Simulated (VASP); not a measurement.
## TaTi3: single point with r2SCAN

TaTi3:

```
CELL_PARAMETERS angstrom
4.13305 0.00000 0.00000
0.00000 4.13305 0.00000
0.00000 0.00000 4.13305
ATOMIC_POSITIONS crystal
Ti 0.00000 0.50000 0.50000
Ti 0.50000 0.00000 0.50000
Ti 0.50000 0.50000 0.00000
Ta 0.00000 0.00000 0.00000
```

The cell comes from a database or a generator and needn't be the stable form of this composition.

| Property | Result |
| --- | --- |
| Program | VASP 6.6.1 |
| Task | single point |
| Functional | r2SCAN |
| Potentials or basis | VASP PAW PBE potentials, release 64 (Ti_sv, Ta_pv) |
| Cutoff | 520 eV |
| k mesh | 7 × 7 × 7 |
| Occupations | methfessel-paxton, width 0.15 eV |
| Spin | no spin polarisation |
| Dipole correction | no |
| Further INCAR settings | ALGO = Normal; EDIFF = 1e-06; NBANDS = 32 |

```
Pressure               : -0.3 GPa
Band gap on the k mesh : none (metal or under the smearing width)
```

Levels at points of the mesh, in eV from the Fermi level:
```tsv
k point	band 21	band 22	band 23	band 24	band 25	band 26
(0.00, 0.00, 0.00)	-2.26	-2.26	0.88	0.88	0.88	2.82
```

It took 64 s on 1 thread of Intel(R) Xeon(R) 6975P-C (Granite Rapids), on a shared host, peak memory 0.2 GiB.

Caveat: the PAW data sets were made with another functional, which shifts forces and pressure a little. Spin-orbit coupling is left out, which matters for the levels of Ta.
